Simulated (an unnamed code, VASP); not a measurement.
# BaF2 in two plane-wave programs

Wanted: the spread between two codes on one cell, functional and k mesh.

Program: the unnamed code. Level of theory: plane waves, with VASP 6.6.1 beside it; single point at LDA. Results are calculated unless marked as measured.

## Step 1: Set-up

It takes space group P6_3/mmc (No. 194, hexagonal). The conventional cell has a = 4.455 Å, b = 4.455 Å, c = 6.217 Å, α = 90.00°, β = 90.00°, γ = 120.00°. Ba has 11 F at 2.57 to 3.11 Å nearest. Nearest to F lie 5 Ba at 2.57 to 3.11 Å. F has 6 F at 3.01 Å and 6 Ba at 3.01 Å nearest. Farther neighbours and most contacts between anions are not listed.

## Step 2: VASP: single point, LDA

With cell and atoms fixed, the geometry can't cause a difference; cores, projectors, grids and the points listed under the comparison can.

Lines of VASP's logs that name or quote its potential files are left out.

Input file INCAR:

```
SYSTEM = BaF2
PREC = Accurate
ENCUT = 520
EDIFF = 1E-07
NELM = 100
ISMEAR = 0
SIGMA = 0.01
LREAL = .FALSE.
ALGO = Normal
GGA = CA
NBANDS = 30
LORBIT = 11
LWAVE = .FALSE.
LCHARG = .FALSE.
KPAR = 2
```

Input file POSCAR:

```
BaF2
1.0
    4.4553904660      0.0000000000      0.0000000000
   -2.2276952330      3.8584813274      0.0000000000
    0.0000000000      0.0000000000      6.2166700000
Ba F
2 4
Direct
    0.6666666667      0.3333333333      0.7500000000
    0.3333333333      0.6666666667      0.2500000000
    0.3333333333      0.6666666667      0.7500000000
    0.6666666667      0.3333333333      0.2500000000
    0.0000000000      0.0000000000      0.0000000000
    0.0000000000      0.0000000000      0.5000000000
```

Input file KPOINTS:

```
Automatic mesh
0
Gamma
5 5 3
0 0 0
```

Potentials, in the order of the species: Ba_sv and F (PBE family, release 64).

Started as:

```bash
> mpirun -np 2 vasp_std
```

Numbers of over 12 decimals in the logs are rounded to 6 here.

Log:

```text
[banner, memory and clock lines left out]
running    2 mpi-ranks, on    1 nodes
 distrk:  each k-point on    1 cores,    2 groups
 distr:  one band on    1 cores,    1 groups

 POSCAR found type information on POSCAR BaF
 POSCAR found :  2 types and       6 ions
|                                                                             |
|               ----> ADVICE to this user running VASP <----                  |
|                                                                             |
|     You enforced a specific xc type in the INCAR file but a different       |
|     [... a line on the potential file left out ...]
|     I HOPE YOU KNOW WHAT YOU ARE DOING!                                     |
|                                                                             |

 LDA part: xc-table for (Slater(with rela. corr.)+CA(PZ))
 , standard interpolation
 POSCAR, INCAR and KPOINTS ok, starting setup
 FFT: planning ... GRIDC
 FFT: planning ... GRID_SOFT
 FFT: planning ... GRID
 WAVECAR not read
 entering main loop
       N       E                     dE             d eps       ncg     rms          rms(c)
DAV:   1     0.336102579891E+03    0.33610E+03   -0.24868E+04   600   0.149E+03
DAV:   2    -0.198058644496E+02   -0.35591E+03   -0.34254E+03   858   0.321E+02
DAV:   3    -0.387080673973E+02   -0.18902E+02   -0.18792E+02   710   0.816E+01
DAV:   4    -0.393809967260E+02   -0.67293E+00   -0.67246E+00   906   0.120E+01
DAV:   5    -0.393857367115E+02   -0.47400E-02   -0.47397E-02   688   0.115E+00    0.102E+01
DAV:   6    -0.368499586558E+02    0.25358E+01   -0.12244E+01   678   0.222E+01    0.572E+00
DAV:   7    -0.367769592194E+02    0.72999E-01   -0.80498E-01   788   0.543E+00    0.291E+00
DAV:   8    -0.367177890165E+02    0.59170E-01   -0.11401E-01   718   0.255E+00    0.541E-01
DAV:   9    -0.367152585085E+02    0.25305E-02   -0.14017E-02   768   0.703E-01    0.148E-01
DAV:  10    -0.367155711892E+02   -0.31268E-03   -0.18216E-03   798   0.266E-01    0.693E-02
DAV:  11    -0.367155699113E+02    0.12779E-05   -0.33770E-04   734   0.135E-01    0.247E-02
DAV:  12    -0.367155648249E+02    0.50864E-05   -0.12032E-04   804   0.649E-02    0.106E-02
DAV:  13    -0.367155635934E+02    0.12315E-05   -0.11515E-05   708   0.208E-02    0.581E-03
DAV:  14    -0.367155630571E+02    0.53629E-06   -0.45821E-06   714   0.154E-02    0.123E-03
DAV:  15    -0.367155630524E+02    0.47007E-08   -0.25815E-07   620   0.331E-03
   1 F= -.36715563E+02 E0= -.36715563E+02  d E =-.393033E-70
```

Hardware: 2 MPI ranks of AMD EPYC 7R43 (Zen 3), shared host.

From OUTCAR (step 2):

```text
ion  position               nearest neighbor table
   1  0.667  0.333  0.750-   3 2.57   3 2.57   3 2.57   6 3.01   5 3.01   5 3.01   6 3.01   5 3.01
                             6 3.01   4 3.11   4 3.11   2 4.03   2 4.03   2 4.03   2 4.03   2 4.03
   2  0.333  0.667  0.250-   4 2.57   4 2.57   4 2.57   6 3.01   5 3.01   6 3.01   5 3.01   6 3.01
                             5 3.01   3 3.11   3 3.11   1 4.03   1 4.03   1 4.03   1 4.03   1 4.03
   3  0.333  0.667  0.750-   1 2.57   1 2.57   1 2.57   2 3.11   2 3.11
   4  0.667  0.333  0.250-   2 2.57   2 2.57   2 2.57   1 3.11   1 3.11
   5  0.000  0.000  0.000-   1 3.01   2 3.01   1 3.01   2 3.01   1 3.01   2 3.01
   6  0.000  0.000  0.500-   1 3.01   2 3.01   1 3.01   2 3.01   1 3.01   2 3.01

  LATTYP: Found a hexagonal cell.
 ALAT       =     4.4553904660
 C/A-ratio  =     1.3953142934

 Subroutine GETGRP returns: Found 24 space group operations
 (whereof 12 operations were pure point group operations)

The static configuration has the point symmetry D_3d.
 The point group associated with its full space group is D_6h.

 Found     10 irreducible k-points:

   k-points           NKPTS =     10   k-points in BZ     NKDIM =     10   number of bands    NBANDS=     30

   dimension x,y,z NGX =    36 NGY =   36 NGZ =   48
   dimension x,y,z NGXF=    72 NGYF=   72 NGZF=   96

   ENCUT  =  520.0 eV  38.22 Ry    6.18 a.u.   8.28  8.28 11.56*2*pi/ulx,y,z

   NELECT =      48.0000    total number of electrons

 k-points in reciprocal lattice and weights: Automatic mesh
   0.00000000  0.00000000  0.00000000       0.013
   0.20000000  0.00000000  0.00000000       0.080
   0.40000000  0.00000000  0.00000000       0.080
   0.20000000  0.20000000  0.00000000       0.080
   0.40000000  0.20000000  0.00000000       0.080
   0.00000000  0.00000000  0.33333333       0.027
   0.20000000  0.00000000  0.33333333       0.160
   0.40000000  0.00000000  0.33333333       0.160
   0.20000000  0.20000000  0.33333333       0.160
   0.40000000  0.20000000  0.33333333       0.160

 average (electrostatic) potential at core
       1 -36.8817       2 -36.8817       3 -77.1337       4 -77.1337       5 -76.1730
       6 -76.1730

 E-fermi :  -0.9226

 k-point     1 :       0.0000    0.0000    0.0000
  band No.  band energies     occupation
    ...
     20      -1.9402      2.00000
     21      -1.9402      2.00000
     22      -1.3299      2.00000
     23      -1.3299      2.00000
     24      -1.0462      2.00000
     25       4.5962      0.00000
     26       5.6926      0.00000
     27       5.6926      0.00000
     28       7.0129      0.00000
     29       7.1002      0.00000
    ...

 k-point     2 :       0.2000    0.0000    0.0000
  band No.  band energies     occupation
    ...
     20      -1.9153      2.00000
     21      -1.8155      2.00000
     22      -1.7427      2.00000
     23      -1.4123      2.00000
     24      -1.0897      2.00000
     25       5.1318      0.00000
     26       5.8330      0.00000
     27       6.0633      0.00000
     28       6.6821      0.00000
     29       7.5595      0.00000
    ...

 k-point     3 :       0.4000    0.0000    0.0000
  band No.  band energies     occupation
    ...
     20      -1.9469      2.00000
     21      -1.8309      2.00000
     22      -1.6469      2.00000
     23      -1.5273      2.00000
     24      -1.1666      2.00000
     25       5.8429      0.00000
     26       5.9757      0.00000
     27       6.0532      0.00000
     28       6.1086      0.00000
     29       7.4323      0.00000
    ...

  Total       -4.7431707     -4.7431707     -3.7307447     -0.0000000      0.0000000     -0.0000000
  in kB      -71.1081456    -71.1081456    -55.9301675     -0.0000000      0.0000000     -0.0000000
  external PRESSURE =     -66.0488195 kB  Pullay stress =       0.0000000 kB

  energy-cutoff  :      520.00
  volume of cell :      106.87
      direct lattice vectors                 reciprocal lattice vectors
     4.455390466  0.000000000  0.000000000     0.224447219  0.129584662  0.000000000
    -2.227695233  3.858481327  0.000000000     0.000000000  0.259169325  0.000000000
     0.000000000  0.000000000  6.216670000     0.000000000  0.000000000  0.160857823

 POSITION                                       TOTAL-FORCE (eV/Angst)
 -----------------------------------------------------------------------------------
      2.22770      1.28616      4.66250         0.000000     -0.000000     -0.000000
     -0.00000      2.57232      1.55417        -0.000000      0.000000     -0.000000
     -0.00000      2.57232      4.66250         0.000000      0.000000     -0.000000
      2.22770      1.28616      1.55417        -0.000000      0.000000      0.000000
      0.00000      0.00000      0.00000         0.000000      0.000000     -0.000000
      0.00000      0.00000      3.10833         0.000000      0.000000     -0.000000
 -----------------------------------------------------------------------------------
    total drift:                               -0.000000     -0.000000     -0.000000

  FREE ENERGIE OF THE ION-ELECTRON SYSTEM (eV)
  ---------------------------------------------------
  free  energy   TOTEN  =       -36.7155630524 eV

  energy  without entropy=      -36.7155630524  energy(sigma->0) =      -36.71556305

 total charge
# of ion       s       p       d       tot
------------------------------------------
    1        1.987   5.603   0.220   7.810
    2        1.987   5.603   0.220   7.810
    3        1.727   4.340   0.000   6.068
    4        1.727   4.340   0.000   6.068
    5        1.722   4.302   0.000   6.024
    6        1.722   4.302   0.000   6.024
--------------------------------------------------
tot         10.875  28.490   0.441  39.805

[... 3 further parts left out ...]
```

The run ends at a pressure of -6.60 GPa.

## Step 3: unnamed code: single point, LDA

The unnamed code runs on its default PAW (the set named soft_2) files.

The same cell, functional (in two slightly different forms), mesh and smearing now go to the unnamed code, which takes its cutoff from its data sets.

Input file input.yaml:

```yaml
crystal:
  lattice:
    - [4.455390466, 0.0, 0.0]
    - [-2.227695233, 3.8584813274, 0.0]
    - [0.0, 0.0, 6.21667]
  atoms:
    - { symbol: Ba, position: [0.6666666667, 0.3333333333, 0.75] }
    - { symbol: Ba, position: [0.3333333333, 0.6666666667, 0.25] }
    - { symbol: F, position: [0.3333333333, 0.6666666667, 0.75] }
    - { symbol: F, position: [0.6666666667, 0.3333333333, 0.25] }
    - { symbol: F, position: [0.0, 0.0, 0.0] }
    - { symbol: F, position: [0.0, 0.0, 0.5] }
hamiltonian:
  xc: lda
  pseudopotentials: { kind: paw }
kpoints:
  mp_grid: { grid: [5, 5, 3] }
scf:
  occupations: { method: gaussian, width: 0.01 }
  n_extra_bands: 5
output:
  forces: true
  stress: true
  eigenvalues: true
```

Started as:

```bash
> dft run input.yaml --threads 4 --pin off --max-ram 9216MiB --backend cpu --events-out ev --progress --plain --runs-dir out
```

Log:

```text
scf.n_extra_bands = 5 over 24 filled bands (N_el = 48.0): the run solves 29 bands
Engine: dft, x86_64-unknown-linux-gnu
Pseudopotentials: kind: paw
Pseudopotential: Ba, paw, valence charge 10, recommended cutoff 420 eV (normal), Ba.paw
Pseudopotential: F, paw, valence charge 7, recommended cutoff 420 eV (normal), F.paw
Functional definition: SPW92
  exchange = slater_x
  correlation = pw_c
Crystal: 6 atoms, lattice volume = 106.871 Å³
Basis set: ecut = 420 eV, 2103 PW (Γ)
Bands: 29, of which v1, the nominal top of the filled ones, is band 24 counted from 1 (23 counted from 0)
Symmetry: 24 space group operations
Space group: P63/mmc (ITA 194), of the structure as read, at distance tolerance 4.7e-5 Å
k-points: 10 of 75
Non-local potential: Ba, projectors of the file, l = 0: 3, l = 1: 2, l = 2: 2, l = 3: 2
Non-local potential: F, projectors of the file, l = 0: 2, l = 1: 2, l = 2: 1
PAW form: soft (Blöchl's): semilocal exchange-correlation on the pseudo side does not see the compensation charge
PAW frozen core: Ba, regenerated for the run's functional, and the local potential with it (the file was generated under x = pbe(κ = 0.804, μ = 0.219515), c = pbe(β = 0.066725))
PAW frozen core: F, regenerated for the run's functional, and the local potential with it (the file was generated under x = pbe(κ = 0.804, μ = 0.219515), c = pbe(β = 0.066725))
PAW one-centre angular grid: Ba, 194 points (default); XC on 64 Gauss nodes
PAW one-centre angular grid: F, 110 points (default); XC on 64 Gauss nodes
Initial density: superposition of atomic densities (neutral atoms: chi_scale 0, normalization atom), corrected by the library's trained network
Initial wavefunctions: pseudopotential atomic-orbital guess
Functional: x = slater, c = lda
SCF iter   1: F=—  HF=-14745.859598 eV  |F-HF|=—  |Δ(HF+E_count)|=         —  Δρ=1.73e-2  dr2=2.37e-1  ethr=1.77e-3  ⟨swp⟩=8.2  Hψ=1576  notcnv=0
preconditioner: auto → Resta (q_TF=auto, 2.388 Å⁻¹)  ε∞=3.6  [insulator: Δε(μ)=5.399 eV  Ē_g=15.549 eV  σ=0.010 eV  W_gap=1.00  n_scr=22 (ndim 8)  ℏωp=24.9 eV  f_vac=0.000  D(μ)=0.00/eV (n_scr^D=0)  ε∞_Penn≈3.6]
SCF iter   2: F=—  HF=-14745.797865 eV  |F-HF|=—  |Δ(HF+E_count)|=   6.17e-2  Δρ=5.58e-3  dr2=1.09e-2  ethr=4.95e-4  ⟨swp⟩=2.4  Hψ=615  notcnv=0  defer=10
SCF iter   3: F=—  HF=-14745.794967 eV  |F-HF|=—  |Δ(HF+E_count)|=   2.90e-3  Δρ=1.86e-3  dr2=2.05e-3  ethr=2.26e-5  ⟨swp⟩=2.0  Hψ=520  notcnv=0  defer=10
SCF iter   4: F=—  HF=-14745.794613 eV  |F-HF|=—  |Δ(HF+E_count)|=   3.54e-4  Δρ=7.53e-4  dr2=3.66e-4  ethr=4.27e-6  ⟨swp⟩=2.0  Hψ=358  notcnv=0  defer=10
SCF iter   5: F=—  HF=-14745.794530 eV  |F-HF|=—  |Δ(HF+E_count)|=   8.29e-5  Δρ=1.19e-4  dr2=1.12e-5  ethr=7.63e-7  ⟨swp⟩=2.1  Hψ=404  notcnv=0  defer=10
SCF iter   6: F=—  HF=-14745.794532 eV  |F-HF|=—  |Δ(HF+E_count)|=   1.70e-6  Δρ=3.89e-5  dr2=8.51e-7  ethr=2.33e-8  ⟨swp⟩=2.1  Hψ=461  notcnv=0  defer=10
SCF iter   7: F=-14745.794532 eV  HF=-14745.794532 eV  |F-HF|=1.58e-9  |Δ(HF+E_count)|=   2.32e-8  Δρ=3.89e-6  dr2=1.18e-8  ethr=2.08e-10  ⟨swp⟩=10.0  Hψ=1454  notcnv=0
SCF 1 converged in 7 iterations: F = -14745.794532 eV  dr2 = 1.18e-8
  greatest PAW one-centre occupation: 0.955 electrons in one spin orbital (limit 2), on the Ba atom at site 1 (counted from 0), in its partial waves of l = 0
SCF converged after 7 iterations
Free energy (F): -14745.794532 eV
Harris-Foulkes:  -14745.794532 eV  (|F-HF|=1.58e-9)
Internal energy: -14745.794532 eV  (E = F + TS)
E sigma→0 (E₀):  -14745.794532 eV
Fermi energy:    7.608419 eV
--- Per-component energies (eV) ---
  E_band       = -160.465783
  E_kinetic    = 1155.775326
  E_local      = -2733.539141  (includes V_loc(G=0)·N_el)
  E_nonlocal   = 421.838731
  E_hartree    = 1008.647883
  E_xc         = -647.684099
  E_vxc        = -678.031570  (∫ρ·V_xc dr)
  E_paw        = -10864.018800  (= ΣΔE_a)
  E_vpaw       = -343.815182  (= ΣTr[D̂ρ^β])
  E_aug_tail   = 0.008000  (compensation charges beyond the density's cutoff)
  E_ewald      = -3087.840471
  E_core_change = 1.018038  (= ΣΔE_core)
  E_smearing   = -0.000000  (= −TS)
  E_closure    = -0.000000  (closes the sum)
  Σ components = -14745.794532   (vs F -14745.794532, Δ=0.00e0)
--- Forces (eV/Å), atoms counted from 1 ---
  atom   1  Ba    -0.00000000     0.00000000     0.00000000
  atom   2  Ba     0.00000000     0.00000000     0.00000000
  atom   3  F      0.00000000    -0.00000000     0.00000000
  atom   4  F      0.00000000     0.00000000     0.00000000
  atom   5  F      0.00000000    -0.00000000     0.00000000
  atom   6  F      0.00000000    -0.00000000    -0.00000000
  max |Σ_I F_I| component: 4.63e-18 eV/Å
--- Stress (GPa, compression-positive) ---
       -8.629102       0.000000       0.000000
        0.000000      -8.629102       0.000000
        0.000000       0.000000      -5.846211
  P = ⅓ Tr σ = -7.7015 GPa (-77.015 kbar)
--- Band table (eV; the first three rows and the last of 10) ---
  k-point 0: bands = [... 20 lower, 3.8613, 4.4777, 4.4777, 4.7614, 10.4554, 11.5260, 11.5260, 12.8839, ... 1 higher]
  k-point 1: bands = [... 20 lower, 4.0920, 4.3753, 4.3753, 4.3843, 11.7197, 12.1492, 12.1492, 13.1668, ... 1 higher]
  k-point 2: bands = [... 20 lower, 3.9917, 4.0687, 4.3941, 4.7171, 10.9871, 11.6662, 11.8977, 12.5358, ... 1 higher]
  k-point 9: bands = [... 20 lower, 4.1265, 4.1701, 4.2549, 4.3618, 11.4482, 12.3569, 12.3579, 12.6387, ... 1 higher]
```

It took 0.44 s on 4 threads of Intel Xeon 6975P-C (Granite Rapids), shared host; peak memory 0.46 GiB.

The run ends at a pressure of -7.70 GPa.

## Step 4: Side by side

Known differences besides the PAW data sets themselves: the two LDA forms differ slightly; the cutoff is 420 eV in the unnamed code and 520 eV in VASP; the unnamed code makes its cores anew for this functional, VASP keeps those of its PBE data sets. Total energies have different zeros and are not compared.

The two programs side by side:

| quantity | unnamed code | VASP | difference |
| --- | --- | --- | --- |
| pressure (GPa) | -7.70 | -6.60 | -1.10 |
| gap on the k mesh (eV) | 5.694 | 5.642 | +0.052 |

The unnamed code's pressure holds a Pulay correction of 0.63 GPa; VASP's holds none.

## Step 5: Further runs

The difference is large enough to ask for its cause, so further runs change the set-up of one program at a time, as the table lists.

| run | difference in pressure (GPa) |
| --- | --- |
| as above | -1.1 |
| cores kept as stored, as VASP does, whose cores stay as stored | -1.1 |
| unnamed code's larger PAW set (cutoff 1300 eV) | -1.1 |
| norm-conserving potentials (cutoff 1143 eV) | -1.3 |

Wall times of the further runs, in the table's order: the unnamed code 0.4 s, the unnamed code 1.7 s and the unnamed code 1.4 s, on 4 threads of Intel Xeon 6975P-C (Granite Rapids), shared host.

## Step 6: Summary of results

| Item | Value |
| --- | --- |
| difference in pressure (single point, LDA) | -1.1 GPa |
| difference in gap on the k mesh (single point, LDA) | 0.052 eV |

In words: The difference in pressure is -1.1 GPa (single point, LDA), beyond the 1 GPa picked in this series as the mark of a large difference. For single point, LDA: no further run halves the difference in pressure; only the unnamed code's side was varied, and the unnamed code's runs with other potentials lie closer to each other than to VASP, which for this quantity points to VASP's side; this was not tested here. Differences of this kind measure data sets and numerical settings, not the functional's error against experiment.

[Lines on the potential files, build, host, timing and source positions are cut from VASP's logs without a mark.]

[Logs are printed without paths, hosts, clocks, repeated set-up lines and the standing remarks that a program may print on its own settings, such as how far it seeks lower states.]

[Hosts, paths, dates, database ids (printed as entryN), source tags and the programs' standing remarks are cut or masked in the printed files.]
